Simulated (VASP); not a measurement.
**VASP 6.6.1 run: Ca3BiN**

INCAR

```
LCHARG = .FALSE.
IBRION = -1
GGA = PE
NSW = 0
SIGMA = 0.02
NBANDS = 33
NELM = 100
ISMEAR = -1
LASPH = .TRUE.
ISIF = 2
EDIFF = 1E-7
LWAVE = .FALSE.
PREC = Accurate
LREAL = .FALSE.
ENCUT = 520
```

KPOINTS

```
KPOINTS created by Atomic Simulation Environment
0
Gamma
1 1 1
0 0 0
```

POSCAR

```
Ca Bi N
 1.0000000000000000
     4.6894686021999998    0.0000000000000000    0.0000000000000000
     0.0000000000000000    4.6894686021999998    0.0000000000000000
     0.0000000000000000    0.0000000000000000    4.6894686021999998
 Ca  Bi  N
   3   1   1
Cartesian
  2.3447343010999999  0.0000000000000000  2.3447343010999999
  0.0000000000000000  2.3447343010999999  2.3447343010999999
  2.3447343010999999  2.3447343010999999  0.0000000000000000
  0.0000000000000000  0.0000000000000000  0.0000000000000000
  2.3447343010999999  2.3447343010999999  2.3447343010999999
```

The recommended PBE PAW datasets give the neutral cell 50 valence electrons.

Command

```
mpirun -np 1 vasp_std
```

OSZICAR

```
N       E                     dE             d eps       ncg     rms          rms(c)
DAV:   1     0.565539016770E+03    0.56554E+03   -0.25449E+04    66   0.162E+03
DAV:   2     0.388793822822E+02   -0.52666E+03   -0.51521E+03    66   0.468E+02
DAV:   3    -0.127134140481E+02   -0.51593E+02   -0.49871E+02   108   0.136E+02
DAV:   4    -0.152439591488E+02   -0.25305E+01   -0.25115E+01    84   0.278E+01
DAV:   5    -0.155050159116E+02   -0.26106E+00   -0.26100E+00   116   0.769E+00    0.159E+01
DAV:   6    -0.103774471005E+02    0.51276E+01   -0.43069E+01    76   0.204E+01    0.169E+01
DAV:   7    -0.972541212568E+01    0.65203E+00   -0.44868E+01    67   0.130E+01    0.880E+00
DAV:   8    -0.872665263409E+01    0.99876E+00   -0.20709E+00    68   0.589E+00    0.741E+00
DAV:   9    -0.863534522440E+01    0.91307E-01   -0.71406E+00    74   0.843E+00    0.841E+00
DAV:  10    -0.815979463630E+01    0.47555E+00   -0.25704E-01    66   0.230E+00    0.690E+00
...
DAV:  27    -0.767554102985E+01    0.11617E-03   -0.52816E-05    75   0.284E-02    0.512E-02
DAV:  28    -0.767554161269E+01   -0.58284E-06   -0.16583E-05    75   0.140E-02    0.607E-02
DAV:  29    -0.767553227539E+01    0.93373E-05   -0.23209E-06    75   0.742E-03    0.811E-03
DAV:  30    -0.767553132708E+01    0.94830E-06   -0.81950E-07    58   0.347E-03    0.463E-03
DAV:  31    -0.767553089297E+01    0.43411E-06   -0.50787E-07    50   0.280E-03    0.359E-03
DAV:  32    -0.767553062767E+01    0.26530E-06   -0.50007E-07    58   0.287E-03    0.227E-03
DAV:  33    -0.767553131422E+01   -0.68655E-06   -0.49066E-07    50   0.302E-03    0.171E-02
DAV:  34    -0.767553056009E+01    0.75413E-06   -0.39367E-07    49   0.244E-03    0.511E-03
DAV:  35    -0.767553061096E+01   -0.50879E-07   -0.10591E-07    33   0.143E-03
   1 F= -.76755306E+01 E0= -.76092762E+01  d E =-.132509E+00
```

It converged. Results: gap between bands v and c on the k mesh 0.01 eV; least direct gap on the k mesh 0.01 eV; pressure 32.5 GPa. Band v is the last that the valence electrons fill when counted band by band, and c is the next.

Problem. Why shouldn't this run be trusted?

Solution. One k point for a small cell. On sound settings PBE gives a gap of 0.16 eV on its mesh and a pressure of 10.3 GPa for the intended cell. This run's energy (σ→0) differs from it by 3016 meV an atom.

Cost: the VASP run behind this (5 atoms in its input) needed 21 s (wall time) on one MPI rank of Intel Xeon Platinum 8488C. The host was shared with other jobs, which can slow a run.
